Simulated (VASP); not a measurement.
Zn3Ag4, 7 atoms in the cell. The cell holds a slab with vacuum, 7 atoms: a = 2.872 Å, b = 2.872 Å, c = 28.253 Å, α = 90.00°, β = 90.00°, γ = 60.01°. 

| Property | Result |
| --- | --- |
| Program | VASP 6.6.1 |
| Task | single point |
| Functional | PBE |
| Potentials or basis | VASP PAW PBE potentials, release 54 (Ag, Zn) |
| Cutoff | 600 eV |
| k mesh | 8 × 8 × 1 |
| Occupations | fermi-dirac, width 0.05 eV |
| Spin | no spin polarisation |
| Dipole correction | yes |
| Further INCAR settings | ALGO = Fast; EDIFF = 1e-06 |

Potentials or basis: VASP PAW PBE potentials, release 54 (Ag, Zn).

The run is started by

```sh
$ cat potpaw_PBE.54/Ag/POTCAR potpaw_PBE.54/Zn/POTCAR > POTCAR
$ mpirun -np 1 vasp_std > vasp.out
```

Hardware: 1 thread of AMD EPYC 7R43 64-Core Processor (Zen 3), with other jobs on the host.

Q: How long does it take, and how much memory?

A: It took 7.5 min on 1 thread of AMD EPYC 7R43 64-Core Processor (Zen 3), on a shared host, peak memory 0.45 GiB. Counts: scf iterations 16, k points 21.
